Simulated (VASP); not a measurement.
# IrRu (R-3m) in VASP: single point with PBEsol

Aim: the single point of IrRu with PBEsol.

All numbers are computed with VASP 6.6.1; they aren't measurements. Logs are shortened: lines on timing, memory, paths and dates and some standing lists are left out, and cuts for length are marked.

## 1. The cell of the first run

Symmetry: R-3m, No. 166, trigonal system. The conventional cell has a = 2.696 Å, b = 2.696 Å, c = 13.277 Å, α = 90.00°, β = 90.00°, γ = 120.00°. Ru (site symmetry -3m) has 6 Ru at 2.70 Å and 6 Ir at 2.71 Å within 3.6 Å. Within 3.6 Å of Ir (site symmetry -3m) lie 6 Ir at 2.70 Å and 6 Ru at 2.71 Å.

## 2. Single point, PBEsol

INCAR reads:

```
PREC     = Accurate       # precision mode
ENCUT    = 520            # plane-wave cutoff, eV
EDIFF    = 1E-6           # SCF threshold, eV
ISMEAR   = 0              # smearing method
SIGMA    = 0.05           # smearing width, eV
LREAL    = False          # projectors in reciprocal space
LASPH    = True           # aspherical terms in the spheres
NELM     = 100            # most SCF steps
ALGO     = Fast           # electronic algorithm
ISIF     = 2              # what is computed and relaxed
LWAVE    = False          # write WAVECAR
LCHARG   = False          # write CHGCAR
GGA      = PS             # functional
ISYM     = 0            
NBANDS   = 18             # bands
```

KPOINTS reads:

```
Automatic mesh
0
Gamma
  15 15 14
```

POSCAR reads:

```
IrRu
1.0
   -1.3481429083      2.3350520130      0.0000000000
   -2.6962858166      0.0000000000      0.0000000000
   -1.3481429083      0.7783506710      4.4257826307
Ru Ir
1 1
Direct
    0.5000000000      0.5000000000      0.5000000000
    0.0000000000      0.0000000000      0.0000000000
```

Potentials or basis: VASP PAW PBE potentials, release 64 (Ru_pv, Ir).

Command:

```
cat potpaw_PBE.64/Ru_pv/POTCAR potpaw_PBE.64/Ir/POTCAR > POTCAR
mpirun -np 1 vasp_std > vasp.out
```

OUTCAR:

```text
PREC = Accurate
   ENCUT = 520
   EDIFF = 1E-6
   ISMEAR = 0
   LREAL = False
   LASPH = True
   NELM = 100
   ISIF = 2
   GGA = PS
   ISYM = 0

 ion  position               nearest neighbor table
   1  0.500  0.500  0.500-   2 2.71   2 2.71   2 2.71   2 2.71   2 2.71   2 2.71
   2  0.000  0.000  0.000-   1 2.71   1 2.71   1 2.71   1 2.71   1 2.71   1 2.71

IMPORTANT INFORMATION: All symmetrisations will be switched off!
NOSYMM: (Re-)initialisation of all symmetry stuff for point group C_1.

----------------------------------------------------------------------------------------

                                     Primitive cell

  volume of cell :      27.8646

  direct lattice vectors                    reciprocal lattice vectors
    -1.348142908  2.335052013  0.000000000     0.000000000  0.428255985 -0.075316246
    -2.696285817  0.000000000  0.000000000    -0.370880562 -0.214127993 -0.075316246
    -1.348142908  0.778350671  4.425782631     0.000000000  0.000000000  0.225948738

  length of vectors
     2.696285817  2.696285817  4.691574465     0.434828386  0.434828386  0.225948738

  position of ions in fractional coordinates (direct lattice)
     0.500000000  0.500000000  0.500000000
     0.000000000  0.000000000  0.000000000

  ion indices of the primitive-cell ions
   primitive index   ion index
                 1           1
                 2           2

----------------------------------------------------------------------------------------

 KPOINTS: Automatic mesh

Automatic generation of k-mesh.
 Grid dimensions read from file:
 generate k-points for:   15   15   14

 Generating k-lattice:

  Cartesian coordinates                     Fractional coordinates (reciprocal lattice)
     0.000000000  0.028550399 -0.005021083     0.066666667  0.000000000 -0.000000000
    -0.024725371 -0.014275200 -0.005021083     0.000000000  0.066666667  0.000000000
     0.000000000  0.000000000  0.016139196     0.000000000  0.000000000  0.071428571

  Length of vectors
     0.028988559  0.028988559  0.016139196

  Shift w.r.t. Gamma in fractional coordinates (k-lattice)
     0.000000000  0.000000000  0.000000000

 -----------------------------------------------------------------------------
|                                                                             |
|           W    W    AA    RRRRR   N    N  II  N    N   GGGG   !!!           |
|           W    W   A  A   R    R  NN   N  II  NN   N  G    G  !!!           |
|           W    W  A    A  R    R  N N  N  II  N N  N  G       !!!           |
|           W WW W  AAAAAA  RRRRR   N  N N  II  N  N N  G  GGG   !            |
|           WW  WW  A    A  R   R   N   NN  II  N   NN  G    G                |
|           W    W  A    A  R    R  N    N  II  N    N   GGGG   !!!           |
|                                                                             |
[... 65 lines left out ...]
   EDIFFG = 0.1E-04   stopping-criterion for IOM
   NSW    =      0    number of steps for IOM
   IBRION =     -1    ionic relax: 0-MD 1-quasi-New 2-CG
   NFREE  =      0    steps in history (QN), initial steepest desc. (CG)
   ISIF   =      2    stress and relaxation
   ISYM   =      0    0-nonsym 1-usesym 2-fastsym
   POTIM  = 0.5000    time-step for ionic-motion
   TEBEG  =    0.0;   TEEND  =   0.0 temperature during run
   PSTRESS=    0.0 pullay stress
   NELECT =      23.0000    total number of electrons
   NUPDOWN=      -1.0000    fix difference up-down
   EMIN   =  10.00;   EMAX   =-10.00  energy-range for DOS
   EFERMI =   0.00;   METHOD = LEGACY
   ISMEAR =     0;   SIGMA  =   0.05  broadening in eV -4-tet -1-fermi 0-gaus
   EFERMI_NEDOS =   21; number of points for ismear=-14 and -15
   IALGO  =     68    algorithm
   IMIX   =      4    mixing-type and parameters
     AMIX     =   0.40;   BMIX     =  1.00
     AMIX_MAG =   1.60;   BMIX_MAG =  1.00
  volume/ion in A,a.u.               =      13.93        94.02
  Fermi-wavevector in a.u.,A,eV,Ry     =   1.535677  2.902009 32.086678  2.358304
  Thomas-Fermi vector in A             =   2.642432
   LORBIT       =      0    0 simple, 1 ext, 2 COOP (PROOUT), +10 PAW based schemes
   GGA     = PS    functional components
   LHFCALC =     F    Hartree Fock is set to
   AEXX    =    0.0000 exact exchange contribution
   IVDW    =     0    specifies the selected vdW correction
   LEPSILON=     F    determine dielectric tensor
   LRPA    =     F    only Hartree local field effects (RPA)
 non-spin polarized calculation
 RMM-DIIS sequential band-by-band and
 Gauss-broadening in eV      SIGMA  =   0.05
  energy-cutoff  :      520.00
  volume of cell :       27.86
 maximum number of plane-waves:       767
   NGX =  9   NGY =  9   NGZ = 17

 number of electron      23.0000001 magnetization

 Free energy of the ion-electron system (eV)
  ---------------------------------------------------
  ext. energy  EPLUGINS =         0.00000000
  ---------------------------------------------------
  free energy    TOTEN  =       -20.00234883 eV

  energy without entropy =      -19.99986185  energy(sigma->0) =      -20.00110534

 E-fermi :  11.3066     XC(G=0): -14.1593

 val. band max:       11.3051983548   @ k =   0.3333   0.3333   0.2857
 cond. band min:      11.3069722103   @ k =   0.0000   0.3333   0.2143
 fundamental gap:      0.0017738554
 Fermi energy:        11.3066467324

 k-point     1 :       0.0000    0.0000    0.0000
  band No.  band energies     occupation
      1     -31.7755      2.00000
      2     -31.2834      2.00000
      3     -31.2827      2.00000
      4       1.3798      2.00000
      5       4.4198      2.00000
      6       7.6355      2.00000
[... 481 lines left out ...]
      5       4.9793      2.00000
      6       7.1718      2.00000
[... 10 lines left out ...]
     17      21.6279      0.00000
     18      26.7382      0.00000

 [... further k-points ...]
[... 5 lines left out ...]
  --------------------------------------------------------------------------------------
  -------------------------------------------------------------------------------------
  Total       -0.9011367     -0.9103291     -1.2305588     -0.0079588     -0.0064080      0.0110961
  in kB      -51.8141875    -52.3427381    -70.7555315     -0.4576212     -0.3684534      0.6380112
  external PRESSURE =     -58.3041524 kB  Pullay stress =       0.0000000 kB

 VOLUME and BASIS-vectors are now :
 -----------------------------------------------------------------------------
  energy-cutoff  :      520.00
  volume of cell :       27.86
      direct lattice vectors                 reciprocal lattice vectors
    -1.348142908  2.335052013  0.000000000     0.000000000  0.428255985 -0.075316246
    -2.696285817  0.000000000  0.000000000    -0.370880562 -0.214127993 -0.075316246
    -1.348142908  0.778350671  4.425782631     0.000000000  0.000000000  0.225948738

 POSITION                                       TOTAL-FORCE (eV/Angst)
 -----------------------------------------------------------------------------------
     -2.69629      1.55670      2.21289        -0.000001      0.000001      0.000001
      0.00000      0.00000      0.00000         0.000001     -0.000001     -0.000001
 -----------------------------------------------------------------------------------
    total drift:                               -0.000002      0.000002      0.000003

  FREE ENERGIE OF THE ION-ELECTRON SYSTEM (eV)
  ---------------------------------------------------
  free  energy   TOTEN  =       -20.0023488301 eV

  energy  without entropy=      -19.9998618526  energy(sigma->0) =      -20.00110534
```

Wall time 22 min (1 thread of Oxide Virtual Turin-like, shared host); peak memory 0.81 GiB.

Results:

* Free energy: -20.0023 eV
* Pressure: -5.8 GPa

Stress tensor (GPa, compression positive):
```
-5.18 -0.05  0.06
-0.05 -5.23 -0.04
 0.06 -0.04 -7.08
```

Caveat: the PAW data sets were made with another functional, which shifts forces and pressure a little; spin-orbit coupling is left out, which moves the levels of the heavy elements.
